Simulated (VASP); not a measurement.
# KMgF3: a set of VASP runs, part 2 of 4

How do the results for KMgF3 move with the method? Left out of this account: 1 further run (self-consistent run: it ended without a result to show). The start is a cell from a database of measured crystal structures.

VASP 6.6.1, plane waves and PAW; the level of theory is named at each step.

So far, pressure (GPa): step 2 (reference run) 3.37.

### 3. Single point with fields (LDA), changed input

This step: LDA; plane waves and PAW (K_sv, Mg, F) (VASP 6.6.1).

A single point writes out density, ELF and potential. LDA, the lowest rung, knows the local density alone. Some settings are moved from the usual, to see what they do.

Contents of INCAR:

```
SYSTEM = KMgF3
PREC = Accurate
ENCUT = 450
EDIFF = 1E-06
NELM = 100
ISMEAR = -1
SIGMA = 0.02
LREAL = .FALSE.
ALGO = Normal
GGA = CA
LORBIT = 11
LWAVE = .FALSE.
LCHARG = .TRUE.
ISIF = 2
LELF = .TRUE.
LVHAR = .TRUE.
```

Contents of POSCAR:

```
KMgF3
1.0
    3.9859000000      0.0000000000      0.0000000000
    0.0000000000      3.9859000000      0.0000000000
    0.0000000000      0.0000000000      3.9859000000
K Mg F
1 1 3
Direct
    0.5000000000      0.5000000000      0.5000000000
    0.0000000000      0.0000000000      0.0000000000
    0.0000000000      0.0000000000      0.5000000000
    0.0000000000      0.5000000000      0.0000000000
    0.5000000000      0.0000000000      0.0000000000
```

Contents of KPOINTS:

```
Automatic mesh
0
Gamma
7 7 7
0 0 0
```

PAW data sets: K_sv, Mg and F (LDA family, release 64).

Command:

```
mpirun -np 2 vasp_std
```

Output:

```text
[banner, memory and clock lines left out]
running    2 mpi-ranks, on    1 nodes
 distrk:  each k-point on    2 cores,    1 groups
 distr:  one band on    1 cores,    2 groups

 POSCAR found type information on POSCAR K MgF
 POSCAR found :  3 types and       5 ions
 LDA part: xc-table for (Slater(with rela. corr.)+CA(PZ))
 , standard interpolation
 POSCAR, INCAR and KPOINTS ok, starting setup
 FFT: planning ... GRIDC
 FFT: planning ... GRID_SOFT
 FFT: planning ... GRID
 WAVECAR not read
 entering main loop
       N       E                     dE             d eps       ncg     rms          rms(c)
DAV:   1     0.231893295079E+03    0.23189E+03   -0.16399E+04   800   0.137E+03
DAV:   2    -0.177386006907E+02   -0.24963E+03   -0.24069E+03  1032   0.385E+02
DAV:   3    -0.285890750697E+02   -0.10850E+02   -0.10819E+02  1028   0.785E+01
DAV:   4    -0.291836047120E+02   -0.59453E+00   -0.59347E+00  1372   0.115E+01
DAV:   5    -0.291855393464E+02   -0.19346E-02   -0.19345E-02   980   0.633E-01    0.843E+00
DAV:   6    -0.271768250637E+02    0.20087E+01   -0.85762E+00   888   0.216E+01    0.378E+00
DAV:   7    -0.271191637310E+02    0.57661E-01   -0.24458E-01  1108   0.336E+00    0.256E+00
DAV:   8    -0.270816530798E+02    0.37511E-01   -0.59266E-02   924   0.266E+00    0.277E-01
DAV:   9    -0.270808016665E+02    0.85141E-03   -0.10441E-02  1208   0.708E-01    0.100E-01
DAV:  10    -0.270808614574E+02   -0.59791E-04   -0.45817E-04   984   0.163E-01    0.317E-02
DAV:  11    -0.270808635301E+02   -0.20727E-05   -0.32742E-05  1044   0.510E-02    0.197E-02
DAV:  12    -0.270808610076E+02    0.25225E-05   -0.11157E-05   952   0.284E-02    0.206E-03
DAV:  13    -0.270808610286E+02   -0.21048E-07   -0.28404E-07   620   0.417E-03
   1 F= -.27080861E+02 E0= -.27080861E+02  d E =-.918308E-11
```

Elapsed: 19 s, on 2 MPI ranks of AMD EPYC 7R43, shared host; peak memory 0.19 GiB.

Parts of OUTCAR (step 3):

```text
The static configuration has the point symmetry O_h .

 Found     20 irreducible k-points:

   dimension x,y,z NGX =    28 NGY =   28 NGZ =   28
   dimension x,y,z NGXF=    56 NGYF=   56 NGZF=   56

   ENCUT  =  450.0 eV  33.07 Ry    5.75 a.u.   6.89  6.89  6.89*2*pi/ulx,y,z

   NELECT =      32.0000    total number of electrons

 E-fermi :  -1.5767

 k-point     1 :       0.0000    0.0000    0.0000
  band No.  band energies     occupation
    ...
     12      -2.6426      2.00000
     13      -2.6426      2.00000
     14      -2.3292      2.00000
     15      -2.3292      2.00000
     16      -2.3292      2.00000
     17       4.9612      0.00000
     18       7.7840      0.00000
     19       7.7840      0.00000
     20      10.0276      0.00000

 k-point     2 :       0.1429    0.0000    0.0000
  band No.  band energies     occupation
    ...
     12      -2.6867      2.00000
     13      -2.6867      2.00000
     14      -2.5336      2.00000
     15      -2.3713      2.00000
     16      -2.3713      2.00000
     17       5.3262      0.00000
     18       7.9747      0.00000
     19       8.0058      0.00000
     20      10.1404      0.00000

  Total       -2.8649202     -2.8649202     -2.8649202      0.0000000      0.0000000     -0.0000000
  in kB      -72.4842937    -72.4842937    -72.4842937      0.0000000      0.0000000     -0.0000000
  external PRESSURE =     -72.4842937 kB  Pullay stress =       0.0000000 kB

  energy-cutoff  :      450.00
  volume of cell :       63.33
      direct lattice vectors                 reciprocal lattice vectors
     3.985900000  0.000000000  0.000000000     0.250884367  0.000000000  0.000000000
     0.000000000  3.985900000  0.000000000     0.000000000  0.250884367  0.000000000
     0.000000000  0.000000000  3.985900000     0.000000000  0.000000000  0.250884367

 POSITION                                       TOTAL-FORCE (eV/Angst)
 -----------------------------------------------------------------------------------
      1.99295      1.99295      1.99295         0.000000      0.000000      0.000000
      0.00000      0.00000      0.00000         0.000000      0.000000      0.000000
      0.00000      0.00000      1.99295         0.000000      0.000000      0.000000
      0.00000      1.99295      0.00000         0.000000      0.000000      0.000000
      1.99295      0.00000      0.00000         0.000000      0.000000      0.000000
 -----------------------------------------------------------------------------------
    total drift:                                0.000000      0.000000     -0.000000

  FREE ENERGIE OF THE ION-ELECTRON SYSTEM (eV)
  ---------------------------------------------------
  free  energy   TOTEN  =       -27.0808610286 eV

  energy  without entropy=      -27.0808610286  energy(sigma->0) =      -27.08086103

 total charge
# of ion       s       p       d       tot
------------------------------------------
    1        1.953   5.566   0.029   7.549
    2        0.132   0.169   0.079   0.380
    3        1.734   4.385   0.000   6.119
    4        1.734   4.385   0.000   6.119
    5        1.734   4.385   0.000   6.119
--------------------------------------------------
tot          7.286  18.890   0.109  26.285

[... 5 parts as in an earlier step ...]

[... 5 further parts left out ...]
```

At this level the cell is under a tension of 7.2 GPa, so at these settings it is away from equilibrium.

Numbers from this step:

| Item | Value |
| --- | --- |
| free energy (TOTEN) | -27.08 eV |
| Fermi energy | -1.577 eV |
| pressure | -7.248 GPa |
| gap on the k-mesh | 6.996 eV |
| least direct gap on the k-mesh | 7.290 eV |

Electrostatic potential energy in the ac plane at fractional y = 0.000, with atoms of Mg and F within 0.2 Å of it. With pseudopotentials it is smooth inside the atoms' cores, unlike the true potential.

Values in eV, 14 rows by 14 columns, each cell a mean:
```
-21 -19 -12  -3   1 -16 -44 -50 -39  -7   1  -6 -15 -20
-17 -15  -7   0   3   0 -15 -23 -11   2   3  -2 -10 -15
 -7  -5   0   3   5   6   5   4   5   6   5   2  -2  -6
  0   1   4   5   7   7   7   7   7   7   6   5   3   1
-12  -4   4   6   7   7   7   7   7   7   7   6   2  -7
-47 -33  -2   6   7   7   7   7   7   7   7   5 -11 -39
-52 -47 -10   6   7   7   7   7   7   7   7   4 -23 -50
-50 -39  -5   6   7   7   7   7   7   7   7   5 -15 -44
-24 -12   3   7   7   7   7   7   7   7   7   6   0 -16
  0   1   4   6   7   7   7   7   7   7   7   5   3   1
 -4  -2   1   4   6   7   6   6   6   6   5   3   0  -3
-14 -12  -5   1   4   3  -5 -10  -2   4   4   0  -7 -12
-20 -18 -12  -2   1 -12 -39 -47 -33  -4   1  -5 -15 -19
-22 -20 -14  -4   0 -24 -50 -52 -47 -12   0  -7 -17 -21
```
Columns run along a (4.0 Å; values clipped at the 3rd and 97th percentile), rows up along c (4.0 Å). Atoms in or near the plane, at fractional coordinates: Mg at (0.00, 0.00), F at (0.00, 0.50), F at (0.50, 0.00).

Valence density in the ac plane at fractional y = 0.000, with atoms of Mg and F within 0.2 Å of it. It is the smooth field of the valence electrons, not physical close to the nuclei.

Ten even steps from '_' (0 e/Å³) to '@' (12 e/Å³), each cell a mean:
```
__________::++##==..________
____________::::..__________
____________________________
____________________________
....______________________..
**--..__________________..==
@@**..__________________::##
##==..__________________::++
::..______________________::
____________________________
____________________________
____________......__________
__________..==**--..________
__________::##@@**..________
```
Columns run along a (4.0 Å), rows up along c (4.0 Å). Atoms in or near the plane, at fractional coordinates: Mg at (0.00, 0.00), F at (0.00, 0.50), F at (0.50, 0.00).

ELF in the ac plane at fractional y = 0.000, with atoms of Mg and F within 0.2 Å of it. It is the smooth field of the valence electrons, not physical close to the nuclei.

Ten even steps from '_' (0.00) to '@' (0.81), each cell a mean:
```
____..++%%@@@@%%@@@@##--____
______::**@@@@@@@@%%++..____
==--..__::**%%%%%%++..__..--
%%##==..__::--==--..__..++##
@@@@##--______..____..++%%@@
%%@@@@**::__________--%%@@@@
**%%@@##--________..==%%@@%%
%%@@@@##::__________--%%@@@@
@@@@%%==..__________::**@@@@
@@%%++..__..::--::____::**%%
**==..__..==####**--..__::++
..____..++%%@@@@@@##==..__..
______==%%@@@@%%@@@@##--____
____..**@@@@%%**%%@@%%==____
```
Columns run along a (4.0 Å), rows up along c (4.0 Å). Atoms in or near the plane, at fractional coordinates: Mg at (0.00, 0.00), F at (0.00, 0.50), F at (0.50, 0.00).

The pressure is -7.25 GPa and the largest force 0.000 eV/Å, so the cell is not at a minimum at these settings.

(Continued in part 3 of 4.)

[Lines on the potential files, build, host, timing and source positions are cut from VASP's logs without a mark.]

[Logs are printed without paths, hosts, clocks, repeated set-up lines and the standing remarks that a program may print on its own settings, such as how far it seeks lower states.]

[Hosts, paths, dates, database ids (printed as entryN), source tags and the programs' standing remarks are cut or masked in the printed files.]

[A measured line is paired with the nearest computed mode of its activity, which favours agreement.]

[In band tables of VASP the shares of atoms and orbitals are scaled to a sum of 1 inside the atoms' spheres.]
